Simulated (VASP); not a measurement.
# TiSb2: how numerical settings change the zone-centre modes, part 2 of 3

Aim: test the modes of TiSb2 against the numerical settings. The starting structure is a measured crystal structure from the Crystallography Open Database.

VASP 6.6.1.

## Step 2: Reference modes (continued)

Level of this step: LDA; plane waves and PAW (Sb, Ti_sv) (VASP).

From OUTCAR (step 2):

```text
ion  position               nearest neighbor table
   1  0.847  0.653  0.500-   3 2.86   6 2.87   5 2.87   5 2.87   6 2.87   3 3.36   3 3.36   2 3.48
                             4 3.48   4 3.48   2 3.48   2 3.53   4 3.53   2 3.53   4 3.53
   2  0.347  0.847  0.193-   4 2.86   6 2.87   5 2.87   5 2.87   6 2.87   4 3.36   4 3.36   3 3.48
                             1 3.48   1 3.48   3 3.48   1 3.53   3 3.53   1 3.53   3 3.53
   3  0.153  0.347  0.500-   1 2.86   5 2.87   6 2.87   6 2.87   5 2.87   1 3.36   1 3.36   2 3.48
                             4 3.48   4 3.48   2 3.48   2 3.53   4 3.53   4 3.53   2 3.53
   4  0.653  0.153  0.807-   2 2.86   5 2.87   6 2.87   6 2.87   5 2.87   2 3.36   2 3.36   3 3.48
                             1 3.48   1 3.48   3 3.48   1 3.53   3 3.53   1 3.53   3 3.53
   5  0.750  0.750  0.000-   6 2.84   6 2.84   3 2.87   1 2.87   3 2.87   1 2.87   2 2.87   4 2.87
                             4 2.87   2 2.87
   6  0.250  0.250  0.000-   5 2.84   5 2.84   1 2.87   3 2.87   1 2.87   3 2.87   4 2.87   2 2.87
                             4 2.87   2 2.87

  LATTYP: Found a body centered tetragonal cell.
 ALAT       =     6.5842559580
 C/A-ratio  =     0.8617477448

 Subroutine GETGRP returns: Found 16 space group operations
 (whereof  8 operations were pure point group operations)

The static configuration has the point symmetry C_4h.
 The point group associated with its full space group is D_4h.

 Found     59 irreducible k-points:

   k-points           NKPTS =     59   k-points in BZ     NKDIM =     59   number of bands    NBANDS=     28

   dimension x,y,z NGX =    40 NGY =   40 NGZ =   40
   dimension x,y,z NGXF=    80 NGYF=   80 NGZF=   80

   ENCUT  =  450.0 eV  33.07 Ry    5.75 a.u.   9.43  9.43  9.43*2*pi/ulx,y,z

   NELECT =      44.0000    total number of electrons

 k-points in reciprocal lattice and weights: Automatic mesh
   0.00000000  0.00000000  0.00000000       0.002
   0.12500000  0.00000000  0.00000000       0.016
   0.25000000  0.00000000  0.00000000       0.016
   0.37500000  0.00000000 -0.00000000       0.016
   0.50000000  0.00000000  0.00000000       0.008
   0.12500000  0.12500000  0.00000000       0.016
   0.25000000  0.12500000 -0.00000000       0.031
   0.37500000  0.12500000  0.00000000       0.031
   0.50000000  0.12500000  0.00000000       0.031
[...]
-0.37500000 -0.37500000  0.37500000       0.004
   0.50000000  0.50000000  0.50000000       0.002

 average (electrostatic) potential at core
       1 -83.3267       2 -83.3267       3 -83.3267       4 -83.3267       5 -70.5557
       6 -70.5557

  Total        0.0055963      0.0055963     -0.0045538      0.0000000      0.0000000      0.0000000
  in kB        0.0729024      0.0729024     -0.0593222      0.0000000      0.0000000      0.0000000
  external PRESSURE =       0.0288276 kB  Pullay stress =       0.0000000 kB

  energy-cutoff  :      450.00
  volume of cell :      122.99
      direct lattice vectors                 reciprocal lattice vectors
    -3.292127979  3.292127979  2.836983862     0.000000000  0.151877449  0.176243512
     3.292127979 -3.292127979  2.836983862     0.151877449  0.000000000  0.176243512
     3.292127979  3.292127979 -2.836983862     0.151877449  0.151877449  0.000000000

 POSITION                                       TOTAL-FORCE (eV/Angst)
 -----------------------------------------------------------------------------------
      1.01009      2.28204      2.83698        -0.000536      0.000536      0.000000
      2.28204     -1.01009      2.83698         0.000536      0.000536     -0.000000
      2.28204      1.01009      0.00000         0.000536     -0.000536     -0.000000
      1.01009      4.30221      0.00000        -0.000536     -0.000536      0.000000
      0.00000      0.00000      4.25548        -0.000000     -0.000000     -0.000000
      0.00000      0.00000      1.41849         0.000000     -0.000000     -0.000000
 -----------------------------------------------------------------------------------
    total drift:                               -0.000000     -0.000000      0.000000

 Eigenvectors and eigenvalues of the dynamical matrix
 ----------------------------------------------------

   1 f  =    8.802131 THz    55.305419 2PiTHz  293.607480 cm-1    36.402672 meV
             X         Y         Z           dx          dy          dz
      1.010085  2.282043  2.836984    -0.111781   -0.111781    0.000000
      2.282043 -1.010085  2.836984    -0.111781    0.111781   -0.000000
      2.282043  1.010085  0.000000     0.111781    0.111781   -0.000000
      1.010085  4.302213  0.000000     0.111781   -0.111781    0.000000
      0.000000  0.000000  4.255476     0.000000    0.000000   -0.670835
      0.000000  0.000000  1.418492    -0.000000   -0.000000    0.670835

   2 f  =    8.114888 THz    50.987347 2PiTHz  270.683536 cm-1    33.560466 meV
             X         Y         Z           dx          dy          dz
      1.010085  2.282043  2.836984     0.000000    0.000000    0.117949
      2.282043 -1.010085  2.836984     0.000000   -0.000000   -0.134484
      2.282043  1.010085  0.000000    -0.000000   -0.000000   -0.117949
      1.010085  4.302213  0.000000    -0.000000    0.000000    0.134484
      0.000000  0.000000  4.255476    -0.044714    0.682644    0.000000
      0.000000  0.000000  1.418492     0.044714   -0.682644   -0.000000

   3 f  =    8.114888 THz    50.987347 2PiTHz  270.683536 cm-1    33.560466 meV
             X         Y         Z           dx          dy          dz
      1.010085  2.282043  2.836984    -0.000000   -0.000000    0.134484
      2.282043 -1.010085  2.836984     0.000000    0.000000    0.117949
      2.282043  1.010085  0.000000    -0.000000   -0.000000   -0.134484
      1.010085  4.302213  0.000000    -0.000000    0.000000   -0.117949
      0.000000  0.000000  4.255476     0.682644    0.044714   -0.000000
      0.000000  0.000000  1.418492    -0.682644   -0.044714   -0.000000

   4 f  =    7.362722 THz    46.261346 2PiTHz  245.593966 cm-1    30.449757 meV
             X         Y         Z           dx          dy          dz
      1.010085  2.282043  2.836984     0.079237    0.192236   -0.000000
      2.282043 -1.010085  2.836984    -0.106643    0.205059   -0.000000
      2.282043  1.010085  0.000000     0.079237    0.192236    0.000000
      1.010085  4.302213  0.000000    -0.106643    0.205059    0.000000
      0.000000  0.000000  4.255476     0.043706   -0.633589   -0.000000
      0.000000  0.000000  1.418492     0.043706   -0.633589   -0.000000

   5 f  =    7.362722 THz    46.261346 2PiTHz  245.593966 cm-1    30.449757 meV
             X         Y         Z           dx          dy          dz
      1.010085  2.282043  2.836984    -0.205059   -0.106643   -0.000000
      2.282043 -1.010085  2.836984    -0.192236    0.079237    0.000000
      2.282043  1.010085  0.000000    -0.205059   -0.106643    0.000000
      1.010085  4.302213  0.000000    -0.192236    0.079237   -0.000000
      0.000000  0.000000  4.255476     0.633589    0.043706   -0.000000
      0.000000  0.000000  1.418492     0.633589    0.043706    0.000000

   6 f  =    5.538422 THz    34.798933 2PiTHz  184.741879 cm-1    22.905063 meV
             X         Y         Z           dx          dy          dz
      1.010085  2.282043  2.836984    -0.000000   -0.000000    0.202136
      2.282043 -1.010085  2.836984    -0.000000   -0.000000    0.202136
      2.282043  1.010085  0.000000     0.000000   -0.000000    0.202136
      1.010085  4.302213  0.000000     0.000000   -0.000000    0.202136
      0.000000  0.000000  4.255476    -0.000000    0.000000   -0.646748
      0.000000  0.000000  1.418492    -0.000000    0.000000   -0.646748

   7 f  =    5.444361 THz    34.207932 2PiTHz  181.604349 cm-1    22.516060 meV
             X         Y         Z           dx          dy          dz
      1.010085  2.282043  2.836984    -0.353553    0.353553    0.000000
      2.282043 -1.010085  2.836984    -0.353553   -0.353553    0.000000
      2.282043  1.010085  0.000000     0.353553   -0.353553   -0.000000
      1.010085  4.302213  0.000000     0.353553    0.353553   -0.000000
      0.000000  0.000000  4.255476     0.000000   -0.000000    0.000000
      0.000000  0.000000  1.418492    -0.000000   -0.000000    0.000000

   8 f  =    5.298801 THz    33.293350 2PiTHz  176.748983 cm-1    21.914071 meV
             X         Y         Z           dx          dy          dz
      1.010085  2.282043  2.836984    -0.353553    0.353553   -0.000000
      2.282043 -1.010085  2.836984     0.353553    0.353553    0.000000
      2.282043  1.010085  0.000000     0.353553   -0.353553    0.000000
      1.010085  4.302213  0.000000    -0.353553   -0.353553    0.000000
      0.000000  0.000000  4.255476    -0.000000   -0.000000    0.000000
      0.000000  0.000000  1.418492    -0.000000   -0.000000    0.000000

   9 f  =    4.257584 THz    26.751189 2PiTHz  142.017715 cm-1    17.607945 meV
             X         Y         Z           dx          dy          dz
      1.010085  2.282043  2.836984     0.335418    0.335418    0.000000
      2.282043 -1.010085  2.836984     0.335418   -0.335418    0.000000
      2.282043  1.010085  0.000000    -0.335418   -0.335418    0.000000
      1.010085  4.302213  0.000000    -0.335418    0.335418    0.000000
      0.000000  0.000000  4.255476    -0.000000   -0.000000   -0.223562
      0.000000  0.000000  1.418492    -0.000000    0.000000    0.223562

  10 f  =    4.000648 THz    25.136813 2PiTHz  133.447255 cm-1    16.545344 meV
             X         Y         Z           dx          dy          dz
      1.010085  2.282043  2.836984     0.353553    0.353553    0.000000
      2.282043 -1.010085  2.836984    -0.353553    0.353553    0.000000
      2.282043  1.010085  0.000000    -0.353553   -0.353553   -0.000000
      1.010085  4.302213  0.000000     0.353553   -0.353553    0.000000
      0.000000  0.000000  4.255476    -0.000000    0.000000    0.000000
      0.000000  0.000000  1.418492    -0.000000    0.000000   -0.000000

  11 f  =    3.402770 THz    21.380233 2PiTHz  113.504182 cm-1    14.072719 meV
             X         Y         Z           dx          dy          dz
      1.010085  2.282043  2.836984     0.437708   -0.290540   -0.000000
      2.282043 -1.010085  2.836984    -0.397918    0.226193    0.000000
      2.282043  1.010085  0.000000     0.437708   -0.290540   -0.000000
      1.010085  4.302213  0.000000    -0.397918    0.226193   -0.000000
      0.000000  0.000000  4.255476    -0.063323    0.102402   -0.000000
      0.000000  0.000000  1.418492    -0.063323    0.102402    0.000000

  12 f  =    3.402770 THz    21.380233 2PiTHz  113.504182 cm-1    14.072719 meV
             X         Y         Z           dx          dy          dz
      1.010085  2.282043  2.836984    -0.226193   -0.397918    0.000000
      2.282043 -1.010085  2.836984     0.290540    0.437708   -0.000000
      2.282043  1.010085  0.000000    -0.226193   -0.397918    0.000000
      1.010085  4.302213  0.000000     0.290540    0.437708   -0.000000
      0.000000  0.000000  4.255476    -0.102402   -0.063323    0.000000
      0.000000  0.000000  1.418492    -0.102402   -0.063323   -0.000000

  13 f  =    3.200275 THz    20.107923 2PiTHz  106.749693 cm-1    13.235269 meV
             X         Y         Z           dx          dy          dz
      1.010085  2.282043  2.836984     0.000000    0.000000    0.500000
      2.282043 -1.010085  2.836984    -0.000000   -0.000000   -0.500000
      2.282043  1.010085  0.000000     0.000000    0.000000    0.500000
      1.010085  4.302213  0.000000    -0.000000   -0.000000   -0.500000
      0.000000  0.000000  4.255476     0.000000   -0.000000    0.000000
      0.000000  0.000000  1.418492     0.000000    0.000000    0.000000
    [... 43 further lines ...]
      0.000000  0.000000  4.255476    -0.000000    0.000000   -0.285863
      0.000000  0.000000  1.418492    -0.000000    0.000000   -0.285863

 ELASTIC MODULI CONTR FROM IONIC RELAXATION (kBar)
 Direction    XX          YY          ZZ          XY          YZ          ZX
 --------------------------------------------------------------------------------
 XX         -43.6735     29.2298      1.0536      0.0000     -0.0000     -0.0000
 YY          29.2298    -43.6735      1.0536      0.0000     -0.0000      0.0000
 ZZ           1.0536      1.0536     -0.1537     -0.0000      0.0000      0.0000
 XY           0.0000      0.0000     -0.0000    -88.7181      0.0000      0.0000
 YZ          -0.0000     -0.0000      0.0000      0.0000    -30.6419     -0.0000
 ZX          -0.0000      0.0000      0.0000      0.0000     -0.0000    -32.4756
 --------------------------------------------------------------------------------
```

The log as kept lacks single lines of electronic cycles.

Energies printed during the response cycles are not total energies of the cell.

Reference: the zone-centre modes are at the top A2g (2) 293.6, Eg (2) 270.7, Eu (2) 245.6, A2u 184.7 cm⁻¹, at the bottom B1g 133.4, Eu (1) 113.5, B1u 106.7, Eg (1) 91.9 cm⁻¹, with 3 more of the listed ones between.

## Step 3: Modes with a 5×5×5 mesh

Against step 2 the input has a 5×5×5 mesh.

INCAR reads:

```
SYSTEM = TiSb2
PREC = Accurate
ENCUT = 450
EDIFF = 1E-08
NELM = 100
ISMEAR = 1
SIGMA = 0.15
LREAL = .FALSE.
ALGO = Normal
GGA = CA
NBANDS = 28
LORBIT = 11
LWAVE = .FALSE.
LCHARG = .FALSE.
KPAR = 4
IBRION = 8
ISIF = 2
```

POSCAR reads:

```
TiSb2
1.0
   -3.2921279790      3.2921279790      2.8369838616
    3.2921279790     -3.2921279790      2.8369838616
    3.2921279790      3.2921279790     -2.8369838616
Sb Ti
4 2
Direct
    0.8465908203      0.6534091797      0.5000000000
    0.3465908203      0.8465908203      0.1931816407
    0.1534091797      0.3465908203      0.5000000000
    0.6534091797      0.1534091797      0.8068183593
    0.7500000000      0.7500000000      0.0000000000
    0.2500000000      0.2500000000      0.0000000000
```

KPOINTS reads:

```
Automatic mesh
0
Gamma
5 5 5
0 0 0
```

PAW data sets: Sb and Ti_sv (LDA family, release 64).

Launch:

```
> mpirun -np 4 vasp_std
```

Output:

```text
[... set-up lines as in an earlier step ...]
 entering main loop
       N       E                     dE             d eps       ncg     rms          rms(c)
DAV:   1     0.413405571369E+03    0.41341E+03   -0.18043E+04  1032   0.138E+03
DAV:   2     0.119812938203E+02   -0.40142E+03   -0.39191E+03  1084   0.404E+02
DAV:   3    -0.368185659267E+02   -0.48800E+02   -0.47724E+02  1640   0.124E+02
DAV:   4    -0.413087841204E+02   -0.44902E+01   -0.44651E+01  1592   0.325E+01
[...]
DAV:  14    -0.392771276877E+02    0.19411E-07   -0.21272E-07  1560   0.313E-03    0.132E-03
DAV:  15    -0.392771276733E+02    0.14401E-07   -0.67795E-08  1168   0.155E-03    0.401E-04
DAV:  16    -0.392771276748E+02   -0.14934E-08   -0.69750E-09   724   0.599E-04
   1 F= -.39277128E+02 E0= -.39277728E+02  d E =0.180232E-02
 Linear response reoptimize wavefunctions to high precision
DAV:   1    -0.392771276745E+02    0.31378E-09   -0.39826E-09   888   0.328E-04
DAV:   2    -0.392771276746E+02   -0.66393E-10   -0.69794E-10   712   0.167E-04
 Linear response DOF=           4
 Linear response progress:
[...]
RMM:  19    -0.721859334650E+00   -0.94531E-06   -0.40695E-06  5550   0.202E-03    0.613E-05
RMM:  20    -0.721859584863E+00   -0.25021E-06   -0.36652E-06  5744   0.181E-03    0.641E-05
RMM:  21    -0.721859637412E+00   -0.52549E-07   -0.33401E-06  5821   0.166E-03    0.666E-05
 first order change of Fermi-energy  -0.48483E-03
 force on displaced ion       5 direction 1 : -10.427   0.000   0.000
 Linear response progress:
  Degree of freedom:   4/  4
       N       E                     dE             d eps       ncg     rms          rms(c)
RMM:   1    -0.650517031372E+00   -0.65052E+00    0.23175E+01  1204   0.112E+02
RMM:   2    -0.597799289013E+00    0.52718E-01   -0.50117E-01  2065   0.456E+00    0.193E-01
RMM:   3    -0.597276636618E+00    0.52265E-03   -0.28946E-02  2360   0.111E+00    0.879E-02
RMM:   4    -0.598912596691E+00   -0.16360E-02   -0.16091E-02  2797   0.460E-01    0.355E-02
[...]
RMM:  25    -0.600298060366E+00   -0.17128E-06   -0.56724E-06  3061   0.164E-03    0.185E-04
RMM:  26    -0.600298100122E+00   -0.39756E-07   -0.54190E-06  3025   0.156E-03    0.193E-04
RMM:  27    -0.600298186462E+00   -0.86340E-07   -0.48531E-06  3080   0.149E-03    0.200E-04
 first order change of Fermi-energy   0.45843E-03
 force on displaced ion       5 direction 3 :   0.000  -0.000  -9.740
 Linear response finished
```

Run time: 6 min. Hardware: 4 MPI ranks of AMD EPYC 7R43, shared host; peak memory 1.5 GiB.

Parts of OUTCAR (step 3):

```text
  Total       -0.1311066     -0.1311066      0.1731389      0.0000000      0.0000000     -0.0000000
  in kB       -1.7079097     -1.7079097      2.2554587      0.0000000      0.0000000     -0.0000000
  external PRESSURE =      -0.3867869 kB  Pullay stress =       0.0000000 kB

 POSITION                                       TOTAL-FORCE (eV/Angst)
 -----------------------------------------------------------------------------------
      1.01009      2.28204      2.83698        -0.008628      0.008628     -0.000000
      2.28204     -1.01009      2.83698         0.008628      0.008628      0.000000
      2.28204      1.01009      0.00000         0.008628     -0.008628     -0.000000
      1.01009      4.30221      0.00000        -0.008628     -0.008628     -0.000000
      0.00000      0.00000      4.25548         0.000000     -0.000000     -0.000000
      0.00000      0.00000      1.41849         0.000000     -0.000000     -0.000000
 -----------------------------------------------------------------------------------
    total drift:                               -0.000000     -0.000000      0.000000

[... 1 part as in an earlier step ...]

[... 1 further part left out ...]
```

With a 5×5×5 mesh the modes are at the top A2g (2) 297.0, Eg (2) 270.9 cm⁻¹, at the bottom B1u 106.9, Eg (1) 91.1 cm⁻¹, with 7 more of the listed ones between; the largest shift is +3.4 cm⁻¹, in A2g (2), from the reference.

(Continued in part 3 of 3.)

[Lines on the potential files, build, host, timing and source positions are cut from VASP's logs without a mark.]

[Logs are printed without paths, hosts, clocks, repeated set-up lines and the standing remarks that a program may print on its own settings, such as how far it seeks lower states.]

[Hosts, paths, dates, database ids (printed as entryN), source tags and the programs' standing remarks are cut or masked in the printed files.]
